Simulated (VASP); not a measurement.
# BPd2 (Pnnm) in VASP: single point with r2SCAN

Aim: the single point of BPd2 with r2SCAN.

Everything below comes from runs of VASP 6.6.1. Logs are shortened: lines on timing, memory, paths and dates and some standing lists are left out, and cuts for length are marked.

**1. The cell of the first run**

Symmetry: Pnnm, No. 58, orthorhombic system. Conventional cell: a = 4.816 Å, b = 5.230 Å, c = 3.211 Å, α = 90.00°, β = 90.00°, γ = 90.00°. B (site symmetry 2/m) has 6 Pd at 2.14 to 2.19 Å within 2.8 Å. Pd (site symmetry m) has 3 B at 2.14 to 2.19 Å and 1 Pd at 2.82 Å within 2.9 Å.

**2. Single point, r2SCAN**

POSCAR

```
BPd2
1.0
    4.8161831900      0.0000000000      0.0000000000
    0.0000000000      5.2295184500      0.0000000000
    0.0000000000      0.0000000000      3.2109517100
B Pd
2 4
Direct
    0.0000000000      0.0000000000      0.0000000000
    0.5000000000      0.5000000000      0.5000000000
    0.2639598363      0.3402926704      0.0000000000
    0.7360401637      0.6597073296      0.0000000000
    0.7639598363      0.1597073296      0.5000000000
    0.2360401637      0.8402926704      0.5000000000
```

INCAR.step1

```
SYSTEM = BPd2
  PREC = Accurate
  ENCUT = 520
  ISMEAR = -1
  SIGMA = 0.1
  LREAL = .False.
  LASPH = .True.
  NELM = 60
  NBANDS = 32
  GGA = PE
  ALGO = Normal
  EDIFF = 1E-4
  LWAVE = .True.
  LCHARG = .False.
```

INCAR.step2

```
SYSTEM = BPd2
  PREC = Accurate
  ENCUT = 520
  EDIFF = 1E-6
  ISMEAR = -1
  SIGMA = 0.1
  LREAL = .False.
  LASPH = .True.
  NELM = 60
  ALGO = Normal
  ISIF = 2
  LWAVE = .False.
  LCHARG = .False.
  METAGGA = R2SCAN
  LMIXTAU = .True.
  NBANDS = 32
  ISTART = 1
```

KPOINTS

```
regular mesh
0
Gamma
  7 7 11
  0 0 0
```

Potentials or basis: VASP PAW PBE potentials, release 64 (B, Pd).

Run with:

```
> cat potpaw_PBE.64/B/POTCAR potpaw_PBE.64/Pd/POTCAR > POTCAR
> cp INCAR.step1 INCAR
> mpirun -np 1 vasp_std > vasp.out
> cp INCAR.step2 INCAR
> mpirun -np 1 vasp_std > vasp.out
```

OUTCAR:

```text
SYSTEM = BPd2
   PREC = Accurate
   ENCUT = 520
   EDIFF = 1E-6
   ISMEAR = -1
   LREAL = .False.
   LASPH = .True.
   NELM = 60
   ISIF = 2
   METAGGA = R2SCAN
   ISTART = 1

 ion  position               nearest neighbor table
   1  0.000  0.000  0.000-   5 2.14   6 2.14   5 2.14   6 2.14   3 2.19   4 2.19
   2  0.500  0.500  0.500-   3 2.14   4 2.14   3 2.14   4 2.14   5 2.19   6 2.19
   3  0.264  0.340  0.000-   2 2.14   2 2.14   1 2.19   4 2.82   4 3.04   5 3.04   5 3.04   5 3.04
                             5 3.04   6 3.07   6 3.07   6 3.07   6 3.07
   4  0.736  0.660  0.000-   2 2.14   2 2.14   1 2.19   3 2.82   3 3.04   6 3.04   6 3.04   6 3.04
                             6 3.04   5 3.07   5 3.07   5 3.07   5 3.07
   5  0.764  0.160  0.500-   1 2.14   1 2.14   2 2.19   6 2.82   6 3.04   3 3.04   3 3.04   3 3.04
                             3 3.04   4 3.07   4 3.07   4 3.07   4 3.07
   6  0.236  0.840  0.500-   1 2.14   1 2.14   2 2.19   5 2.82   5 3.04   4 3.04   4 3.04   4 3.04
                             4 3.04   3 3.07   3 3.07   3 3.07   3 3.07

  LATTYP: Found a simple orthorhombic cell.
 ALAT       =     3.2109517100
 B/A-ratio  =     1.4999238933
 C/A-ratio  =     1.6286506065

  Lattice vectors:

 A1 = (   0.0000000000,   0.0000000000,   3.2109517100)
 A2 = (   4.8161831900,   0.0000000000,   0.0000000000)
 A3 = (   0.0000000000,   5.2295184500,   0.0000000000)

Analysis of symmetry for initial positions (statically):
=====================================================================
 Subroutine PRICEL returns:
 Original cell was already a primitive cell.

 Routine SETGRP: Setting up the symmetry group for a
 simple orthorhombic supercell.

 Subroutine GETGRP returns: Found  8 space group operations
 (whereof  4 operations were pure point group operations)
 out of a pool of  8 trial point group operations.

The static configuration has the point symmetry C_2h.
 The point group associated with its full space group is D_2h.

Analysis of symmetry for dynamics (positions and initial velocities):
=====================================================================
 Subroutine PRICEL returns:
 Original cell was already a primitive cell.

 Routine SETGRP: Setting up the symmetry group for a
 simple orthorhombic supercell.

 Subroutine GETGRP returns: Found  8 space group operations
 (whereof  4 operations were pure point group operations)
 out of a pool of  8 trial point group operations.

The dynamic configuration has the point symmetry C_2h.
 The point group associated with its full space group is D_2h.

 Subroutine INISYM returns: Found  8 space group operations
 (whereof  4 operations are pure point group operations),
 and found     1 'primitive' translations

----------------------------------------------------------------------------------------

                                     Primitive cell

  volume of cell :      80.8721

  direct lattice vectors                    reciprocal lattice vectors
     4.816183190  0.000000000  0.000000000     0.207633298  0.000000000  0.000000000
     0.000000000  5.229518450  0.000000000     0.000000000  0.191222196  0.000000000
     0.000000000  0.000000000  3.210951710     0.000000000  0.000000000  0.311434145

  length of vectors
     4.816183190  5.229518450  3.210951710     0.207633298  0.191222196  0.311434145

  position of ions in fractional coordinates (direct lattice)
     0.000000000  0.000000000  0.000000000
     0.500000000  0.500000000  0.500000000
     0.263959836  0.340292670  0.000000000
     0.736040164  0.659707330  0.000000000
     0.763959836  0.159707330  0.500000000
     0.236040164  0.840292670  0.500000000

  ion indices of the primitive-cell ions
   primitive index   ion index
                 1           1
                 2           2
                 3           3
                 4           4
                 5           5
                 6           6

----------------------------------------------------------------------------------------

 KPOINTS: regular mesh

Automatic generation of k-mesh.
 Grid dimensions read from file:
 generate k-points for:    7    7   11

 Generating k-lattice:

  Cartesian coordinates                     Fractional coordinates (reciprocal lattice)
     0.029661900  0.000000000  0.000000000     0.142857143  0.000000000  0.000000000
     0.000000000  0.027317457  0.000000000     0.000000000  0.142857143  0.000000000
     0.000000000  0.000000000  0.028312195     0.000000000  0.000000000  0.090909091

  Length of vectors
     0.029661900  0.027317457  0.028312195

  Shift w.r.t. Gamma in fractional coordinates (k-lattice)
     0.000000000  0.000000000  0.000000000

 Subroutine IBZKPT returns following result:
 ===========================================

 Found     96 irreducible k-points:

 Following reciprocal coordinates:
            Coordinates               Weight
  0.000000  0.000000  0.000000      1.000000
  0.142857  0.000000  0.000000      2.000000
  0.285714  0.000000  0.000000      2.000000
  0.428571  0.000000  0.000000      2.000000
  0.000000  0.142857  0.000000      2.000000
  0.142857  0.142857  0.000000      4.000000
[... 16 lines left out ...]
  0.285714  0.142857  0.090909      8.000000
  0.428571  0.142857  0.090909      8.000000
 [... further k-points ...]
   k-points           NKPTS =     96   k-points in BZ     NKDIM =     96   number of bands    NBANDS=     32
   number of dos      NEDOS =    301   number of ions     NIONS =      6
   total plane-waves  NPLWV =  34560
   dimension x,y,z NGX =    36 NGY =   40 NGZ =   24
   dimension x,y,z NGXF=    72 NGYF=   80 NGZF=   48
   ions per type =               2   4
   NGX,Y,Z   is equivalent  to a cutoff of  12.43, 12.72, 12.43 a.u.
   NGXF,Y,Z  is equivalent  to a cutoff of  24.85, 25.43, 24.85 a.u.
 SYSTEM =  BPd2
   PREC   = accura    normal or accurate (medium, high low for compatibility)
   ISTART =      1    job   : 0-new  1-cont  2-samecut
   ICHARG =      0    charge: 1-file 2-atom 10-const
   ISPIN  =      1    spin polarized calculation?
   LNONCOLLINEAR =      F non collinear calculations
   LSORBIT =      F    spin-orbit coupling
   LASPH  =      T    aspherical Exc in radial PAW
   ENCUT  =  520.0 eV  38.22 Ry    6.18 a.u.   8.95  9.72  5.97*2*pi/ulx,y,z
   NELM   =     60;   NELMIN=  2; NELMDL=  0     # of ELM steps
   EDIFF  = 0.1E-05   stopping-criterion for ELM
   LREAL  =      F    real-space projection
   EDIFFG = 0.1E-04   stopping-criterion for IOM
   NSW    =      0    number of steps for IOM
   IBRION =     -1    ionic relax: 0-MD 1-quasi-New 2-CG
   NFREE  =      0    steps in history (QN), initial steepest desc. (CG)
   ISIF   =      2    stress and relaxation
   ISYM   =      2    0-nonsym 1-usesym 2-fastsym
   POTIM  = 0.5000    time-step for ionic-motion
   TEBEG  =    0.0;   TEEND  =   0.0 temperature during run
   PSTRESS=    0.0 pullay stress
   NELECT =      46.0000    total number of electrons
   NUPDOWN=      -1.0000    fix difference up-down
   EMIN   =  10.00;   EMAX   =-10.00  energy-range for DOS
   EFERMI =   0.00;   METHOD = LEGACY
   ISMEAR =    -1;   SIGMA  =   0.10  broadening in eV -4-tet -1-fermi 0-gaus
   EFERMI_NEDOS =   21; number of points for ismear=-14 and -15
   IALGO  =     38    algorithm
   IMIX   =      4    mixing-type and parameters
     AMIX     =   0.40;   BMIX     =  1.00
     AMIX_MAG =   1.60;   BMIX_MAG =  1.00
  volume/ion in A,a.u.               =      13.48        90.96
  Fermi-wavevector in a.u.,A,eV,Ry     =   1.356421  2.563265 25.033072  1.839879
  Thomas-Fermi vector in A             =   2.483426
   LORBIT       =      0    0 simple, 1 ext, 2 COOP (PROOUT), +10 PAW based schemes
   METAGGA = R2SCAN    functional components
   LHFCALC =     F    Hartree Fock is set to
   AEXX    =    0.0000 exact exchange contribution
   IVDW    =     0    specifies the selected vdW correction
   LEPSILON=     F    determine dielectric tensor
   LRPA    =     F    only Hartree local field effects (RPA)
 non-spin polarized calculation
  energy-cutoff  :      520.00
  volume of cell :       80.87
 maximum number of plane-waves:      2197
 NGX is ok and might be reduce to    36
   NGX = 17   NGY = 19   NGZ = 11

 number of electron      45.9999978 magnetization

 Free energy of the ion-electron system (eV)
  ---------------------------------------------------
  ext. energy  EPLUGINS =         0.00000000
  ---------------------------------------------------
  free energy    TOTEN  =      -108.07555433 eV

  energy without entropy =     -108.01569048  energy(sigma->0) =     -108.04562241

 E-fermi :   8.2818     XC(G=0): -13.1581

 val. band max:        8.2769700955   @ k =   0.2857   0.4286   0.3636
 cond. band min:       8.2835825166   @ k =   0.4286   0.2857   0.4545
 fundamental gap:      0.0066124211
 Fermi energy:         8.2817809022

 k-point     1 :       0.0000    0.0000    0.0000
  band No.  band energies     occupation
      1      -2.4471      2.00000
      2       0.1126      2.00000
      3       1.8029      2.00000
      4       2.1855      2.00000
      5       2.2479      2.00000
      6       3.1439      2.00000
[... 24 lines left out ...]
     31      16.9569      0.00000
     32      19.6505      0.00000

 k-point     2 :       0.1429    0.0000    0.0000
  band No.  band energies     occupation
      1      -2.3390      2.00000
      2      -0.0535      2.00000
      3       1.8872      2.00000
      4       2.1298      2.00000
      5       2.3106      2.00000
      6       3.0425      2.00000
[... 24 lines left out ...]
     31      17.3152      0.00000
     32      19.4326      0.00000
[... 733 lines left out ...]
     31      17.8758      0.00000
     32      18.5113      0.00000

 k-point    24 :       0.4286    0.1429    0.0909
  band No.  band energies     occupation
      1      -1.4346      2.00000
      2      -0.9474      2.00000
      3       2.2869      2.00000
      4       2.3695      2.00000
      5       2.6567      2.00000
      6       2.7615      2.00000
[... 24 lines left out ...]
     31      17.9499      0.00000
     32      18.0470      0.00000

 [... further k-points ...]
[... 5 lines left out ...]
  --------------------------------------------------------------------------------------
  -------------------------------------------------------------------------------------
  Total       -4.3331040     -4.5122912     -4.4382412      0.0000000      0.0000000      0.0000000
  in kB      -85.8442517    -89.3941771    -87.9271534      0.0000000      0.0000000      0.0000000
  external PRESSURE =     -87.7218607 kB  Pullay stress =       0.0000000 kB

 VOLUME and BASIS-vectors are now :
 -----------------------------------------------------------------------------
  energy-cutoff  :      520.00
  volume of cell :       80.87
      direct lattice vectors                 reciprocal lattice vectors
     4.816183190  0.000000000  0.000000000     0.207633298  0.000000000  0.000000000
     0.000000000  5.229518450  0.000000000     0.000000000  0.191222196  0.000000000
     0.000000000  0.000000000  3.210951710     0.000000000  0.000000000  0.311434145

 POSITION                                       TOTAL-FORCE (eV/Angst)
 -----------------------------------------------------------------------------------
      0.00000      0.00000      0.00000         0.000000      0.000000      0.000000
      2.40809      2.61476      1.60548         0.000000      0.000000      0.000000
      1.27128      1.77957      0.00000        -0.004265     -0.007053     -0.000000
      3.54490      3.44995      0.00000         0.004265      0.007053      0.000000
      3.67937      0.83519      1.60548        -0.004265      0.007053     -0.000000
      1.13681      4.39433      1.60548         0.004265     -0.007053      0.000000
 -----------------------------------------------------------------------------------
    total drift:                                0.000000     -0.000000      0.000000

  FREE ENERGIE OF THE ION-ELECTRON SYSTEM (eV)
  ---------------------------------------------------
  free  energy   TOTEN  =      -108.0755543337 eV

  energy  without entropy=     -108.0156904797  energy(sigma->0) =     -108.04562241
```

It took 5.1 min on 1 thread of Intel Xeon Platinum 8488C (Sapphire Rapids), shared host; peak memory 0.32 GiB.

What came out:

| Quantity | Value |
| --- | --- |
| Free energy | -108.0756 eV |
| Pressure | -8.8 GPa |
| Largest force | 0.008 eV/Å |
| Band gap on the k mesh | zero (bands 23 and 24 overlap by 2.28 eV) |

Forces on the atoms (eV/Å):
```
B    0.000  0.000  0.000
B    0.000  0.000  0.000
Pd  -0.004 -0.007  0.000
Pd   0.004  0.007  0.000
Pd  -0.004  0.007  0.000
Pd   0.004 -0.007  0.000
```

Stress tensor (GPa, compression positive):
```
-8.58  0.00  0.00
 0.00 -8.94  0.00
 0.00  0.00 -8.79
```

Caveat: the cell stands under tension; the PAW data sets were made with another functional, which shifts forces and pressure a little.
